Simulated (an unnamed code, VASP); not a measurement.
**VBiO4 (I4_1/amd): VASP beside the unnamed code**

Aim: how closely do two programs agree when they are given the same cell, functional and k mesh? Of the first pair: The structure shown is the start of the unnamed-code relaxation below; VASP solves that cell, so the two are compared at the walk's first step.

Method: plane waves, with VASP 6.6.1 beside it; PBE0 form with 17.5 % exact exchange, in the unnamed code.

## 1. Set-up

The cell holds 48 atoms: 8 V, 8 Bi and 32 O. Its edges and angles: a = 9.715 Å, b = 9.715 Å, c = 10.329 Å, α = 57.9°, β = 57.9°, γ = 64.2°.

## 2. The unnamed code: relaxation, PBE0 form with 17.5 % exact exchange

The unnamed code runs on its PAW soft_1 files.

The two programs are compared at the cell with which this relaxation starts, whose forces are those of its first step.

input.yaml reads:

```yaml
crystal:
  lattice:
    - [0.0, 7.3036794, 6.40571775]
    - [7.3036794, 0.0, 6.40571775]
    - [7.3036794, 7.3036794, 0.0]
  atoms:
    - { symbol: V, position: [0.125, 0.625, 0.375] }
    - { symbol: V, position: [0.375, 0.875, 0.625] }
    - { symbol: V, position: [0.625, 0.125, 0.875] }
    - { symbol: V, position: [0.875, 0.375, 0.125] }
    - { symbol: V, position: [0.0, 0.0, 0.5] }
    - { symbol: V, position: [0.25, 0.25, 0.75] }
    - { symbol: V, position: [0.5, 0.5, 0.0] }
    - { symbol: V, position: [0.75, 0.75, 0.25] }
    - { symbol: Bi, position: [0.0, 0.0, 0.0] }
    - { symbol: Bi, position: [0.25, 0.25, 0.25] }
    - { symbol: Bi, position: [0.5, 0.5, 0.5] }
    - { symbol: Bi, position: [0.75, 0.75, 0.75] }
    - { symbol: Bi, position: [0.125, 0.625, 0.875] }
    - { symbol: Bi, position: [0.375, 0.875, 0.125] }
    - { symbol: Bi, position: [0.625, 0.125, 0.375] }
    - { symbol: Bi, position: [0.875, 0.375, 0.625] }
    - { symbol: O, position: [0.175603, 0.994514, 0.324397] }
    - { symbol: O, position: [0.425603, 0.244514, 0.574397] }
    - { symbol: O, position: [0.675603, 0.494514, 0.824397] }
    - { symbol: O, position: [0.925603, 0.744514, 0.074397] }
    - { symbol: O, position: [0.050603, 0.369514, 0.130486] }
    - { symbol: O, position: [0.300603, 0.619514, 0.380486] }
    - { symbol: O, position: [0.550603, 0.869514, 0.630486] }
    - { symbol: O, position: [0.800603, 0.119514, 0.880486] }
    - { symbol: O, position: [0.130486, 0.449397, 0.369514] }
    - { symbol: O, position: [0.380486, 0.699397, 0.619514] }
    - { symbol: O, position: [0.630486, 0.949397, 0.869514] }
    - { symbol: O, position: [0.880486, 0.199397, 0.119514] }
    - { symbol: O, position: [0.119514, 0.800603, 0.199397] }
    - { symbol: O, position: [0.369514, 0.050603, 0.449397] }
    - { symbol: O, position: [0.619514, 0.300603, 0.699397] }
    - { symbol: O, position: [0.869514, 0.550603, 0.949397] }
    - { symbol: O, position: [0.005486, 0.824397, 0.675603] }
    - { symbol: O, position: [0.255486, 0.074397, 0.925603] }
    - { symbol: O, position: [0.505486, 0.324397, 0.175603] }
    - { symbol: O, position: [0.755486, 0.574397, 0.425603] }
    - { symbol: O, position: [0.244514, 0.425603, 0.755486] }
    - { symbol: O, position: [0.494514, 0.675603, 0.005486] }
    - { symbol: O, position: [0.744514, 0.925603, 0.255486] }
    - { symbol: O, position: [0.994514, 0.175603, 0.505486] }
    - { symbol: O, position: [0.074397, 0.255486, 0.744514] }
    - { symbol: O, position: [0.324397, 0.505486, 0.994514] }
    - { symbol: O, position: [0.574397, 0.755486, 0.244514] }
    - { symbol: O, position: [0.824397, 0.005486, 0.494514] }
    - { symbol: O, position: [0.199397, 0.880486, 0.800603] }
    - { symbol: O, position: [0.449397, 0.130486, 0.050603] }
    - { symbol: O, position: [0.699397, 0.380486, 0.300603] }
    - { symbol: O, position: [0.949397, 0.630486, 0.550603] }
basis:
  ecutwfc: 420.0
  ecutrho_ratio: 4
  xc_grid: 2
  fft_grid_basis: typed
  precision: f64
kpoints:
  mp_grid: { grid: [1, 1, 1] }
hamiltonian:
  xc: { preset: pbe0, exx: 0.175 }
  pseudopotentials:
    kind: paw
    paw:
      folder: soft_1
      O: "soft_1/O.paw"
      V: "soft_1/V.paw"
      Bi: "soft_1/Bi.paw"
scf:
  max_iter: 100
  occupations: { method: fixed }
relax:
  f_tol: 0.03
  max_steps: 45
output:
  forces: true
checkpoint:
  write: "../host.hrelax.run"
  compress: false
  write_wavefunctions: true
  write_every: 100000
```

The run is started by

```console
dft run input.yaml --threads 8 --pin off --max-ram 17899MiB --backend cpu --events-out ev --progress --plain --runs-dir out
```

Numbers of over 12 decimals in the logs are rounded to 6 here.

What it wrote:

```text
Engine: dft, aarch64-unknown-linux-gnu
Pseudopotentials: kind: paw
Pseudopotential: V, paw, valence charge 13, recommended cutoff 420 eV (normal), soft_1/V.paw
Pseudopotential: Bi, paw, valence charge 15, recommended cutoff 420 eV (normal), soft_1/Bi.paw
Pseudopotential: O, paw, valence charge 6, recommended cutoff 420 eV (normal), soft_1/O.paw
Functional definition: unnamed
  parameter a_1 = 0.175
  exchange = (1 - a_1)*pbe_x + a_1*exact_x
  correlation = pbe_c
davidson cushion auto → on  (no smearing: the cushion is to keep the highest requested band from converging to the state above it; pin scf.eigensolver.cushion to override)
Crystal: 48 atoms, lattice volume = 683.410 Å³
Basis set: ecut = 420 eV, 13413 PW (Γ), exchange–correlation on 144×144×144 points (8 copies of the dense FFT grid, shifted against one another)
Bands: 256, of which v1, the nominal top of the filled ones, is band 208 counted from 1 (207 counted from 0)
Symmetry: 64 space group operations
Space group: I41/amd (ITA 141), of the structure as read, at distance tolerance 8.8e-5 Å
k-points: 1
Non-local potential: V, projectors of the file, l = 0: 3, l = 1: 2, l = 2: 3, l = 3: 1
Non-local potential: Bi, projectors of the file, l = 0: 2, l = 1: 2, l = 2: 2, l = 3: 1
Non-local potential: O, projectors of the file, l = 0: 2, l = 1: 2, l = 2: 1
PAW form: soft (Blöchl's): semilocal exchange-correlation on the pseudo side does not see the compensation charge
PAW frozen core: V, regenerated for the run's functional, and the local potential with it (the file was generated under x = pbe(κ = 0.804, μ = 0.219515), c = pbe(β = 0.066725))
PAW frozen core: Bi, regenerated for the run's functional, and the local potential with it (the file was generated under x = pbe(κ = 0.804, μ = 0.219515), c = pbe(β = 0.066725))
PAW frozen core: O, regenerated for the run's functional, and the local potential with it (the file was generated under x = pbe(κ = 0.804, μ = 0.219515), c = pbe(β = 0.066725))
PAW one-centre angular grid: V, 590 points (default); XC on 64 Gauss nodes
PAW one-centre angular grid: Bi, 590 points (default); XC on 64 Gauss nodes
PAW one-centre angular grid: O, 110 points (default); XC on 64 Gauss nodes
Initial density: superposition of atomic densities (chi_scale 0.1, normalization cell, long waves kept (reshape's long-wave potential 0.01 eV rms))
Initial wavefunctions: pseudopotential atomic-orbital guess
Functional: x = pbe(κ = 0.804, μ = 0.219515), c = pbe(β = 0.066725), warm-up for x = 0.825 pbe(κ = 0.804, μ = 0.219515) + 0.175 exact, c = pbe(β = 0.066725)
SCF iter   1: F=—  HF=-140680.446778 eV  |F-HF|=—  |Δ(HF+E_count)|=         —  Δρ=8.12e-2  dr2=8.36e1  ethr=1.00e-1  ⟨swp⟩=4.0  Hψ=788  notcnv=0
preconditioner: auto → none  [insulator: Δε(μ)=2.236 eV  Ē_g=13.445 eV  n_scr=164 (ndim 8)  ℏωp=26.6 eV  f_vac=0.025]
SCF iter   2: F=—  HF=-140708.516542 eV  |F-HF|=—  |Δ(HF+E_count)|=    2.81e1  Δρ=1.41e-1  dr2=2.10e2  ethr=2.01e-2  ⟨swp⟩=5.0  Hψ=744  notcnv=0  recentre
iter 3 solved again at ethr=1.52e-3 eV; its pass at ethr=2.01e-2 eV (dr2=6.34e0 eV) is discarded
SCF iter   3: F=—  HF=-140667.393027 eV  |F-HF|=—  |Δ(HF+E_count)|=    4.11e1  Δρ=3.04e-2  dr2=6.40e0  ethr=1.52e-3  ⟨swp⟩=3.0  Hψ=1226  notcnv=0
SCF iter   4: F=—  HF=-140666.920754 eV  |F-HF|=—  |Δ(HF+E_count)|=   4.72e-1  Δρ=1.45e-2  dr2=1.08e0  ethr=1.52e-3  ⟨swp⟩=2.0  Hψ=564  notcnv=0
SCF iter   5: F=—  HF=-140667.082297 eV  |F-HF|=—  |Δ(HF+E_count)|=   1.62e-1  Δρ=6.55e-3  dr2=4.36e-1  ethr=2.59e-4  ⟨swp⟩=3.0  Hψ=614  notcnv=0
SCF iter   6: F=—  HF=-140667.059681 eV  |F-HF|=—  |Δ(HF+E_count)|=   2.26e-2  Δρ=3.96e-3  dr2=1.12e-1  ethr=1.05e-4  ⟨swp⟩=3.0  Hψ=602  notcnv=0
SCF iter   7: F=—  HF=-140667.054304 eV  |F-HF|=—  |Δ(HF+E_count)|=   5.38e-3  Δρ=2.98e-3  dr2=6.91e-2  ethr=2.69e-5  ⟨swp⟩=2.0  Hψ=564  notcnv=0
SCF iter   8: F=—  HF=-140667.045908 eV  |F-HF|=—  |Δ(HF+E_count)|=   8.40e-3  Δρ=8.68e-4  dr2=5.47e-3  ethr=1.66e-5  ⟨swp⟩=2.0  Hψ=564  notcnv=0
SCF iter   9: F=—  HF=-140667.045224 eV  |F-HF|=—  |Δ(HF+E_count)|=   6.84e-4  Δρ=1.56e-4  dr2=5.92e-5  ethr=1.32e-6  ⟨swp⟩=3.0  Hψ=602  notcnv=0
SCF iter  10: F=—  HF=-140667.045228 eV  |F-HF|=—  |Δ(HF+E_count)|=   4.14e-6  Δρ=3.87e-5  dr2=7.33e-6  ethr=1.42e-8  ⟨swp⟩=5.0  Hψ=838  notcnv=0
SCF iter  11: F=—  HF=-140667.045226 eV  |F-HF|=—  |Δ(HF+E_count)|=   1.91e-6  Δρ=1.62e-5  dr2=1.57e-6  ethr=1.76e-9  ⟨swp⟩=4.0  Hψ=691  notcnv=0
SCF iter  12: F=—  HF=-140667.045226 eV  |F-HF|=—  |Δ(HF+E_count)|=   2.65e-7  Δρ=7.97e-6  dr2=2.84e-7  ethr=3.77e-10  ⟨swp⟩=4.0  Hψ=724  notcnv=0
SCF iter  13: F=-140667.045226 eV  HF=-140667.045226 eV  |F-HF|=7.71e-9  |Δ(HF+E_count)|=   5.84e-8  Δρ=1.53e-6  dr2=1.31e-8  ethr=6.82e-11  ⟨swp⟩=3.0  Hψ=641  notcnv=0
SCF 1 converged in 13 iterations: F = -140667.045226 eV  dr2 = 1.31e-8
[...]
E_core_change = -0.501789  (= ΣΔE_core)
  E_smearing   = -0.000000  (= −TS)
  E_closure    = 0.000001  (closes the sum)
  Σ components = -140657.404899   (vs F -140657.404899, Δ=2.91e-11)
--- Forces (eV/Å), atoms counted from 1 ---
  atom   1  V      0.00000000    -0.00000000    -0.00000000
  atom   2  V     -0.00000000     0.00000000     0.00000000
  atom   3  V      0.00000000    -0.00000000     0.00000000
  atom   4  V     -0.00000000    -0.00000000    -0.00000000
  atom   5  V      0.00000000    -0.00000000     0.00000000
  atom   6  V     -0.00000000    -0.00000000     0.00000000
  atom   7  V      0.00000000     0.00000000     0.00000000
  atom   8  V      0.00000000     0.00000000     0.00000000
  atom   9  Bi    -0.00000000    -0.00000000     0.00000000
  atom  10  Bi     0.00000000    -0.00000000     0.00000000
  atom  11  Bi    -0.00000000     0.00000000     0.00000000
  atom  12  Bi     0.00000000     0.00000000     0.00000000
  atom  13  Bi    -0.00000000    -0.00000000    -0.00000000
  atom  14  Bi     0.00000000    -0.00000000     0.00000000
  atom  15  Bi    -0.00000000     0.00000000     0.00000000
  atom  16  Bi     0.00000000     0.00000000     0.00000000
  atom  17  O     -0.00210639    -0.00000000     0.00063933
  atom  18  O     -0.00210639    -0.00000000     0.00063933
  atom  19  O     -0.00210639     0.00000000     0.00063933
  atom  20  O     -0.00210639    -0.00000000     0.00063933
  atom  21  O      0.00000000     0.00210639     0.00063933
  atom  22  O     -0.00000000     0.00210639     0.00063933
  atom  23  O     -0.00000000     0.00210639     0.00063933
  atom  24  O     -0.00000000     0.00210639     0.00063933
[...]
atom  41  O      0.00000000    -0.00210639    -0.00063933
  atom  42  O     -0.00000000    -0.00210639    -0.00063933
  atom  43  O     -0.00000000    -0.00210639    -0.00063933
  atom  44  O     -0.00000000    -0.00210639    -0.00063933
  atom  45  O      0.00210639     0.00000000    -0.00063933
  atom  46  O      0.00210639     0.00000000    -0.00063933
  atom  47  O      0.00210639    -0.00000000    -0.00063933
  atom  48  O      0.00210639     0.00000000    -0.00063933
  max |Σ_I F_I| component: 1.81e-24 eV/Å
--- Band table (eV) ---
  k-point 0: bands = [... 204 lower, 5.6559, 5.6559, 5.6559, 5.6559, 10.3414, 10.3414, 10.3414, 10.3414, ... 20 higher]
  guard bands above this table: 24 of the run's 256 bands. The solve was not asked for them (output.publish_guard_bands: true or output.eigenvalues: true publishes all)
--- Relaxed structure (3 steps of the walk, 3 accepted, 0 SCFs on fresh bases) ---
  F+E_penalty+E_count = -140657.40489937 eV   max|allowed force component| = 2.106e-3 eV/Å
  atoms:
    - { symbol: V, position: [0.125, 0.625, 0.375] }
    - { symbol: V, position: [0.375, 0.875, 0.625] }
    - { symbol: V, position: [0.625, 0.125, 0.875] }
    - { symbol: V, position: [0.875, 0.375, 0.125] }
    - { symbol: V, position: [1.0719507207564459e-19, 1.0719507207564459e-19, 0.5] }
    - { symbol: V, position: [0.25, 0.25, 0.75] }
    - { symbol: V, position: [0.5, 0.5, 0.0] }
    - { symbol: V, position: [0.75, 0.75, 0.25] }
    - { symbol: Bi, position: [1.0595802186995714e-19, 1.0843212228133218e-19, -1.1090622269270732e-19] }
    - { symbol: Bi, position: [0.25, 0.25, 0.25] }
    - { symbol: Bi, position: [0.5, 0.5, 0.5] }
    - { symbol: Bi, position: [0.75, 0.75, 0.75] }
    - { symbol: Bi, position: [0.125, 0.625, 0.875] }
    - { symbol: Bi, position: [0.375, 0.875, 0.125] }
    - { symbol: Bi, position: [0.625, 0.125, 0.375] }
    - { symbol: Bi, position: [0.875, 0.375, 0.625] }
    - { symbol: O, position: [0.174567, 0.993141, 0.325433] }
    - { symbol: O, position: [0.424567, 0.243141, 0.575433] }
    - { symbol: O, position: [0.674567, 0.493141, 0.825433] }
    - { symbol: O, position: [0.924567, 0.743141, 0.075433] }
    - { symbol: O, position: [0.049567, 0.368141, 0.131859] }
    - { symbol: O, position: [0.299567, 0.618141, 0.381859] }
    - { symbol: O, position: [0.549567, 0.868141, 0.631859] }
    - { symbol: O, position: [0.799567, 0.118141, 0.881859] }
    - { symbol: O, position: [0.131859, 0.450433, 0.368141] }
    - { symbol: O, position: [0.381859, 0.700433, 0.618141] }
    - { symbol: O, position: [0.631859, 0.950433, 0.868141] }
    - { symbol: O, position: [0.881859, 0.200433, 0.118141] }
    - { symbol: O, position: [0.118141, 0.799567, 0.200433] }
    - { symbol: O, position: [0.368141, 0.049567, 0.450433] }
    - { symbol: O, position: [0.618141, 0.299567, 0.700433] }
    - { symbol: O, position: [0.868141, 0.549567, 0.950433] }
    - { symbol: O, position: [0.00685854, 0.825433, 0.674567] }
    - { symbol: O, position: [0.256859, 0.075433, 0.924567] }
    - { symbol: O, position: [0.506859, 0.325433, 0.174567] }
    - { symbol: O, position: [0.756859, 0.575433, 0.424567] }
    - { symbol: O, position: [0.243141, 0.424567, 0.756859] }
    - { symbol: O, position: [0.493141, 0.674567, 0.00685854] }
    - { symbol: O, position: [0.743141, 0.924567, 0.256859] }
    - { symbol: O, position: [0.993141, 0.174567, 0.506859] }
    - { symbol: O, position: [0.075433, 0.256859, 0.743141] }
    - { symbol: O, position: [0.325433, 0.506859, 0.993141] }
    - { symbol: O, position: [0.575433, 0.756859, 0.243141] }
    - { symbol: O, position: [0.825433, 0.00685854, 0.493141] }
    - { symbol: O, position: [0.200433, 0.881859, 0.799567] }
    - { symbol: O, position: [0.450433, 0.131859, 0.049567] }
    - { symbol: O, position: [0.700433, 0.381859, 0.299567] }
    - { symbol: O, position: [0.950433, 0.631859, 0.549567] }
```

Wall time 2.1 min (8 threads of Arm Neoverse V1, shared host); peak memory 2.2 GiB.

In the SCF lines HF is the Harris–Foulkes energy and dr2 the Hartree energy of the density residual, in eV; the loop may stop once dr2 is under the threshold and the program's other checks hold. Hψ counts applications of the Hamiltonian.

## 3. VASP: single point, PBE0 form with 17.5 % exact exchange, start cell, pair 1

The same cell, functional and mesh now go to VASP, with its own data sets.

Lines of VASP's logs that name or quote its potential files are left out.

The run reads the wave functions of an earlier VASP run, which isn't shown here.

INCAR reads:

```
SYSTEM = VBiO4
PREC = Accurate
ENCUT = 520
EDIFF = 1E-06
NELM = 100
ISMEAR = 0
SIGMA = 0.01
LREAL = Auto
ALGO = Normal
LHFCALC = .TRUE.
AEXX = 0.175
GGA = PE
LASPH = .TRUE.
NBANDS = 241
PRECFOCK = Fast
LORBIT = 11
LWAVE = .FALSE.
LCHARG = .FALSE.
ISIF = 2
```

POSCAR reads:

```
VBiO4
1.0
    0.0000000000      7.3036794000      6.4057177500
    7.3036794000      0.0000000000      6.4057177500
    7.3036794000      7.3036794000      0.0000000000
V Bi O
8 8 32
Direct
    0.1250000235      0.6249999277      0.3750000175
    0.3749999648      0.8750000059      0.6249999804
    0.6249999961      0.1249999551      0.8749999902
    0.8749999374      0.3750000333      0.1250000078
    0.0000000000      0.0000000000      0.5000000411
    0.2500000098      0.2500000098      0.7499999355
    0.5000000195      0.5000000195      0.0000000216
    0.7500000293      0.7500000293      0.2499999160
    0.0000000000      0.0000000000      0.0000000000
    0.2500000098      0.2500000098      0.2500000313
    0.5000000195      0.5000000195      0.4999999257
    0.7500000293      0.7500000293      0.7499999570
    0.1249999551      0.6249999961      0.8749999902
    0.3750000333      0.8749999374      0.1250000078
    0.6249999277      0.1250000235      0.3750000175
    0.8750000059      0.3749999648      0.6249999804
    0.1756030090      0.9945139541      0.3243970321
    0.4256029719      0.2445139717      0.5743969734
    0.6756029816      0.4945139815      0.8243970047
    0.9256029914      0.7445139912      0.0743969539
    0.0506029855      0.3695140264      0.1304860147
    0.3006030637      0.6195139677      0.3804859775
    0.5506030050      0.8695140459      0.6304859404
    0.8006030363      0.1195139951      0.8804859502
    0.1304860616      0.4493969656      0.3695139795
    0.3804860029      0.6993970438      0.6195139424
    0.6304860126      0.9493970536      0.8695139737
    0.8804859755      0.1993970712      0.1195139697
    0.1195140635      0.8006029678      0.1993969774
    0.3695139579      0.0506030539      0.4493969871
    0.6195140362      0.3006029952      0.6993969500
    0.8695140459      0.5506030050      0.9493969813
    0.0054860069      0.8243969520      0.6756030343
    0.2554859698      0.0743969696      0.9256029756
    0.5054859795      0.3243969794      0.1756030617
    0.7554859893      0.5743969891      0.4256029561
    0.2445139717      0.4256029719      0.7554859735
    0.4945139815      0.6756029816      0.0054860596
    0.7445139912      0.9256029914      0.2554859540
    0.9945139541      0.1756030090      0.5054860322
    0.0743969696      0.2554859698      0.7445139755
    0.3243969794      0.5054859795      0.9945140068
    0.5743969891      0.7554859893      0.2445139560
    0.8243969520      0.0054860069      0.4945140342
    0.1993970027      0.8804860440      0.8006029425
    0.4493970340      0.1304859931      0.0506030070
    0.6993969753      0.3804860713      0.3006029699
    0.9493970536      0.6304860126      0.5506029328
```

KPOINTS reads:

```
Automatic mesh
0
Gamma
1 1 1
0 0 0
```

PAW data sets: V_sv, Bi_d and O (PBE family, release 64).

The run is started by

```console
export OMP_NUM_THREADS=3
mpirun -np 1 vasp_gam
```

What it wrote:

```text
[banner, memory and clock lines left out]
running    1 mpi-ranks, on    1 nodes
[...]
Offloading initialized ...    1 GPUs detected
[...]
LDA part: xc-table for (Slater+PW92), standard interpolation
 found WAVECAR, reading the header
 POSCAR, INCAR and KPOINTS ok, starting setup
[...]
reading WAVECAR
 the WAVECAR file was read successfully
 initial charge from wavefunction
 entering main loop
       N       E                     dE             d eps       ncg     rms          rms(c)
DAV:   1    -0.441736179320E+03   -0.44174E+03   -0.88896E+00   564   0.104E+01    0.129E+01
DAV:   2    -0.441028589531E+03    0.70759E+00   -0.56294E+00   532   0.101E+01    0.450E+00
DAV:   3    -0.440987068540E+03    0.41521E-01   -0.95677E-01   524   0.481E+00    0.295E+00
DAV:   4    -0.441010946611E+03   -0.23878E-01   -0.88714E-02   572   0.113E+00    0.925E-01
[...]
DAV:  13    -0.441007663332E+03   -0.20373E-05   -0.54056E-07   292   0.306E-03    0.604E-03
DAV:  14    -0.441007664580E+03   -0.12482E-05   -0.31343E-07   308   0.216E-03    0.337E-03
DAV:  15    -0.441007665333E+03   -0.75241E-06   -0.14890E-07   284   0.161E-03
   1 F= -.44100767E+03 E0= -.44100767E+03  d E =-.110318E-87
```

Hardware: 1 × NVIDIA H100 80GB HBM3 (shared with other runs) with 1 MPI rank × 3 threads of AMD EPYC 7R13 (Zen 3), shared host.

Parts of OUTCAR (step 3):

```text
  Total        4.1442257      4.1442257      1.1259668      0.0000000      0.0000000     -0.0000000
  in kB        9.7156706      9.7156706      2.6397023      0.0000000      0.0000000     -0.0000000
  external PRESSURE =       7.3570145 kB  Pullay stress =       0.0000000 kB

 POSITION                                       TOTAL-FORCE (eV/Angst)
 -----------------------------------------------------------------------------------
      7.30368      3.65184      4.80429        -0.000000     -0.000000     -0.000000
     10.95552      7.30368      8.00715        -0.000000     -0.000000     -0.000000
      7.30368     10.95552      4.80429        -0.000000     -0.000000     -0.000000
      3.65184      7.30368      8.00715        -0.000000     -0.000000     -0.000000
      3.65184      3.65184      0.00000         0.000000     -0.000000     -0.000000
      7.30368      7.30368      3.20286         0.000000     -0.000000     -0.000000
      3.65184      3.65184      6.40572        -0.000000     -0.000000     -0.000000
      7.30368      7.30368      9.60858         0.000000     -0.000000     -0.000000
      0.00000      0.00000      0.00000        -0.000000     -0.000000     -0.000000
      3.65184      3.65184      3.20286         0.000000     -0.000000     -0.000000
      7.30368      7.30368      6.40572         0.000000     -0.000000     -0.000000
     10.95552     10.95552      9.60858         0.000000     -0.000000     -0.000000
     10.95552      7.30368      4.80429         0.000000     -0.000000     -0.000000
      7.30368      3.65184      8.00715        -0.000000     -0.000000     -0.000000
[...]
-----------------------------------------------------------------------------------
    total drift:                                0.000074     -0.000083      0.000042

  FREE ENERGIE OF THE ION-ELECTRON SYSTEM (eV)
  ---------------------------------------------------
  free  energy   TOTEN  =      -441.0076653326 eV

  energy  without entropy=     -441.0076653326  energy(sigma->0) =     -441.00766533

[... 3 further parts left out ...]
[key lines of the parts left out:]
E-fermi :   2.2326
```

The run ends at a pressure of 0.74 GPa, with forces up to 0.19 eV/Å.

[end of part 1 of 2]

[Lines on the potential files, build, host, timing and source positions are cut from VASP's logs without a mark.]

[Logs are printed without paths, hosts, clocks, repeated set-up lines and the standing remarks that a program may print on its own settings, such as how far it seeks lower states.]

[Hosts, paths, dates, database ids (printed as entryN), source tags and the programs' standing remarks are cut or masked in the printed files.]

[VASP runs that did not converge can be left out without a line of their own.]
